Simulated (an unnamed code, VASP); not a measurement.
# AlRu in two plane-wave programs

One calculation is typed for both programs; each brings its own data sets. How far apart do they land? The cell is taken from a series of runs on this material, whose earlier steps may have relaxed, scaled, displaced or heated it; both programs get it as it stands.

Calculated with the unnamed code; plane waves, with VASP 6.6.1 beside it; LDA.

## (1) Set-up

The structure is orthorhombic, space group Cmmm (No. 65). Conventional cell: a = 4.135 Å, b = 4.183 Å, c = 2.966 Å, α = 90.00°, β = 90.00°, γ = 90.00°. Nearest to Al lie 8 Ru at 2.54 to 2.56 Å. Ru has 8 Al at 2.54 to 2.56 Å nearest. Farther neighbours are not listed.

Structure file:

```cif
data_structure
_symmetry_space_group_name_H-M 'Cmmm'
_symmetry_Int_Tables_number 65
_cell_length_a 4.1353
_cell_length_b 4.1826
_cell_length_c 2.9663
_cell_angle_alpha 90.000
_cell_angle_beta 90.000
_cell_angle_gamma 90.000
_cell_volume 51.31
loop_
_atom_site_label
_atom_site_type_symbol
_atom_site_symmetry_multiplicity
_atom_site_Wyckoff_symbol
_atom_site_fract_x
_atom_site_fract_y
_atom_site_fract_z
_atom_site_occupancy
Al1 Al 2 a 0.00000 0.00000 0.00000 1
Ru1 Ru 2 c 0.50000 0.00000 0.50000 1
```

## (2) the unnamed code: zone-centre phonons, LDA

The unnamed code runs on its PAW soft_1 files.

Second derivatives magnify differences that forces hide, and they need a tight electronic threshold.

Contents of input.yaml:

```yaml
crystal:
  lattice:
    - [2.9408366487, -0.0167346699, 0.0]
    - [-0.0167346699, 2.9408366487, 0.0]
    - [0.0, 0.0, 2.966325142]
  atoms:
    - { symbol: Al, position: [0.0, 0.0, 0.0] }
    - { symbol: Ru, position: [0.5, 0.5, 0.5] }
kpoints:
  mp_grid: { grid: [16, 16, 16] }
hamiltonian:
  xc: lda
  pseudopotentials: { kind: paw, paw: { folder: soft_1 }, xc_functional: pbe }
scf:
  occupations: { method: methfessel_paxton, width: 0.2 }
output:
  eigenvalues: true
phonons:
  method: dfpt
```

Launch:

```sh
$ dft run input.yaml --threads 4 --pin off --max-ram 10240MiB --backend cpu --events-out ev --progress --plain --runs-dir out
```

Numbers of over 12 decimals in the logs are rounded to 6 here.

Output:

```text
zone centre: on kpoints.mp_grid the ground state, and the responses unless they are solved on pairs of k-points, stand on 1170 of the mesh's 4096 k-points, reduced under 4 symmetry operations, with k and −k counted as one. Each operation leaves every solved displacement unchanged or reverses it
Engine: dft, aarch64-unknown-linux-gnu
Pseudopotentials: kind: paw
Pseudopotential: Al, paw, valence charge 3, recommended cutoff 420 eV (normal), soft_1/Al.paw
Pseudopotential: Ru, paw, valence charge 16, recommended cutoff 420 eV (normal), soft_1/Ru.paw
Functional definition: SPW92
  exchange = slater_x
  correlation = pw_c
Crystal: 2 atoms, lattice volume = 25.653 Å³
Basis set: ecut = 420 eV, 485 PW (Γ), exchange–correlation on 40×40×40 points (8 copies of the dense FFT grid, shifted against one another)
Bands: 14, of which v1, the nominal top of the filled ones, is band 10 counted from 1 (9 counted from 0)
Symmetry: 8 space group operations
k-points: 1170 of 4096 (irreducible under 4 space group operations)
Non-local potential: Al, projectors of the file, l = 0: 2, l = 1: 2, l = 2: 1
Non-local potential: Ru, projectors of the file, l = 0: 3, l = 1: 2, l = 2: 2, l = 3: 1
PAW form: soft (Blöchl's): semilocal exchange-correlation on the pseudo side does not see the compensation charge
PAW frozen core: Al, regenerated for the run's functional, and the local potential with it (the file was generated under x = pbe(κ = 0.804, μ = 0.219515), c = pbe(β = 0.066725))
PAW frozen core: Ru, regenerated for the run's functional, and the local potential with it (the file was generated under x = pbe(κ = 0.804, μ = 0.219515), c = pbe(β = 0.066725))
PAW one-centre angular grid: Al, 110 points (default); XC on 64 Gauss nodes
PAW one-centre angular grid: Ru, 590 points (default); XC on 64 Gauss nodes
Initial density: superposition of atomic densities (chi_scale 0.1, normalization cell, long waves kept (reshape's long-wave potential 0.00 eV rms))
Initial wavefunctions: pseudopotential atomic-orbital guess
Functional: x = slater, c = lda
SCF iter   1: F=—  HF=-6273.551997 eV  |F-HF|=—  |Δ(HF+E_count)|=         —  Δρ=1.17e-1  dr2=4.13e0  ethr=3.10e-3  ⟨swp⟩=4.8  Hψ=79873  notcnv=0
preconditioner: auto → none  [metal: Δε(μ)=0.004 eV  Ē_g=9.085 eV  σ=0.200 eV  W_gap=0.02  n_scr=6 (ndim 8)  ℏωp=24.3 eV  f_vac=0.000  D(μ)=1.33/eV (n_scr^D=18)  sad-step TF]
SCF iter   2: F=—  HF=-6272.858525 eV  |F-HF|=—  |Δ(HF+E_count)|=   6.93e-1  S|Δr|=    0.00e0  Δρ=6.93e-2  dr2=1.51e0  ethr=3.10e-3  ⟨swp⟩=2.9  Hψ=37155  notcnv=0  defer=77
SCF iter   3: F=—  HF=-6272.496122 eV  |F-HF|=—  |Δ(HF+E_count)|=   3.62e-1  S|Δr|=    0.00e0  Δρ=3.99e-3  dr2=4.15e-3  ethr=3.10e-3  ⟨swp⟩=2.0  Hψ=26920  notcnv=0  defer=77
SCF iter   4: F=—  HF=-6272.495726 eV  |F-HF|=—  |Δ(HF+E_count)|=   3.96e-4  S|Δr|=    0.00e0  Δρ=4.94e-4  dr2=1.71e-5  ethr=2.18e-5  ⟨swp⟩=1.2  Hψ=26118  notcnv=0  defer=77
SCF iter   5: F=—  HF=-6272.495738 eV  |F-HF|=—  |Δ(HF+E_count)|=   1.17e-5  S|Δr|=    0.00e0  Δρ=6.92e-5  dr2=6.09e-7  ethr=8.99e-8  ⟨swp⟩=2.4  Hψ=25562  notcnv=0  defer=77
SCF iter   6: F=—  HF=-6272.495738 eV  |F-HF|=—  |Δ(HF+E_count)|=   7.27e-7  S|Δr|=    0.00e0  Δρ=2.29e-5  dr2=9.59e-8  ethr=3.20e-9  ⟨swp⟩=2.0  Hψ=26253  notcnv=0  defer=77
SCF iter   7: F=—  HF=-6272.495738 eV  |F-HF|=—  |Δ(HF+E_count)|=   3.62e-8  S|Δr|=    0.00e0  Δρ=3.30e-6  dr2=2.30e-9  ethr=5.05e-10  ⟨swp⟩=2.5  Hψ=27560  notcnv=0  defer=77
SCF iter   8: F=—  HF=-6272.495738 eV  |F-HF|=—  |Δ(HF+E_count)|=  6.82e-10  S|Δr|=    0.00e0  Δρ=3.94e-7  dr2=1.93e-11  ethr=1.21e-11  ⟨swp⟩=2.8  Hψ=26257  notcnv=0  defer=77
SCF iter   9: F=-6272.495738 eV  HF=-6272.495738 eV  |F-HF|=0.00e0  |Δ(HF+E_count)|=  5.46e-12  S|Δr|=    0.00e0  Δρ=6.61e-8  dr2=8.27e-13  ethr=1.00e-12  ⟨swp⟩=5.4  Hψ=62958  notcnv=0
SCF 1 converged in 9 iterations: F = -6272.495738 eV  dr2 = 8.27e-13
  greatest PAW one-centre occupation: 1.000 electrons in one spin orbital (limit 2), on the Ru atom at site 1 (counted from 0), in its partial waves of l = 0
DFPT response loops at Γ: preconditioner auto → Kerker (q_TF=auto, 2.595 Å⁻¹) (partly filled bands, converged f_vac=0.000); β = 1.00, the filter's whole step (`scf.mixing.beta` (0.50) is not read by the response loops under this deck's `scf.mixing.preconditioner`; to damp them name `kerker` or `kerker_dos`, under which they read `scf.mixing.beta`, and type it under 1.00, their step now; both keys bind the ground state too); Broyden in place of MSR1
SCF converged after 9 iterations
Stability not checked: this state was not tested for a lower state beside it, because cold or Methfessel-Paxton smearing, or corrected tetrahedra, fill the levels in a way that the test cannot read (fill_not_monotonic; see scf.lower_state_search)
Free energy (F): -6272.495738 eV
Harris-Foulkes:  -6272.495738 eV  (|F-HF|=0.00e0)
Internal energy: -6272.494428 eV  (E = F + TS)
E sigma→0 (E₀):  -6272.495411 eV
Entropy (-TS):   -0.001310 eV (-0.655 meV/atom)
Fermi energy:    16.578846 eV
--- Per-component energies (eV) ---
  E_band       = -112.074955
  E_kinetic    = 490.553795
  E_local      = -1776.614561  (includes V_loc(G=0)·N_el)
  E_nonlocal   = 431.967292
  E_hartree    = 642.744825
  E_xc         = -209.206167
  E_vxc        = -247.560025  (∫ρ·V_xc dr)
  E_paw        = -3829.150163  (= ΣΔE_a)
  E_vpaw       = -295.911682  (= ΣTr[D̂ρ^β])
  E_aug_tail   = 0.000608  (compensation charges beyond the density's cutoff)
  E_ewald      = -2023.417459
  E_core_change = 0.627401  (= ΣΔE_core)
  E_smearing   = -0.001310  (= −TS)
  E_closure    = -0.000000  (closes the sum)
  Σ components = -6272.495738   (vs F -6272.495738, Δ=0.00e0)
--- Band table (eV; the first three rows and the last of 1170) ---
  k-point 0: bands = [... 6 lower, 12.7383, 16.7164, 16.7737, 16.8011, 22.6185, 22.8805, 22.8954, 27.7806]
  k-point 1: bands = [... 6 lower, 12.7653, 16.6174, 16.6766, 16.8108, 22.2557, 23.0385, 23.0486, 27.5905]
  k-point 2: bands = [... 6 lower, 12.8437, 16.3560, 16.4197, 16.8386, 21.4247, 23.4737, 23.4759, 27.0850]
  k-point 1169: bands = [... 6 lower, 11.7305, 18.2489, 18.3168, 19.3096, 20.7047, 20.7490, 20.8966, 25.4278]
--- Phonons (Γ-DFPT): 4 representative perturbations + reference, on 1170 of 4096 k-points (Σ response iterations 12) ---
  k mesh reduced under 4 symmetry operations, with k and −k counted as one. Each operation leaves every solved displacement unchanged or reverses it
  ASR residual: 6.948e-5 → 0.000e0 eV/Å²; symmetrization residual: 1.054e-6 eV/Å²
  ASR residual per site (eV/Å²): 6.52e-6 6.95e-5
  Γ frequencies (cm⁻¹): 0.00 0.00 0.00 319.35 329.70 335.45
  non-analytic LO–TO correction: not included (Born effective charges unavailable; polar crystals: no LO–TO splitting at Γ)
```

It took 36 s on 4 threads of Arm Neoverse V1, shared host; peak memory 1.3 GiB.

[end of part 1 of 2]

[Lines on the potential files, build, host, timing and source positions are cut from VASP's logs without a mark.]

[Logs are printed without paths, hosts, clocks, repeated set-up lines and the standing remarks that a program may print on its own settings, such as how far it seeks lower states.]

[Hosts, paths, dates, database ids (printed as entryN), source tags and the programs' standing remarks are cut or masked in the printed files.]

[VASP runs that did not converge can be left out without a line of their own.]
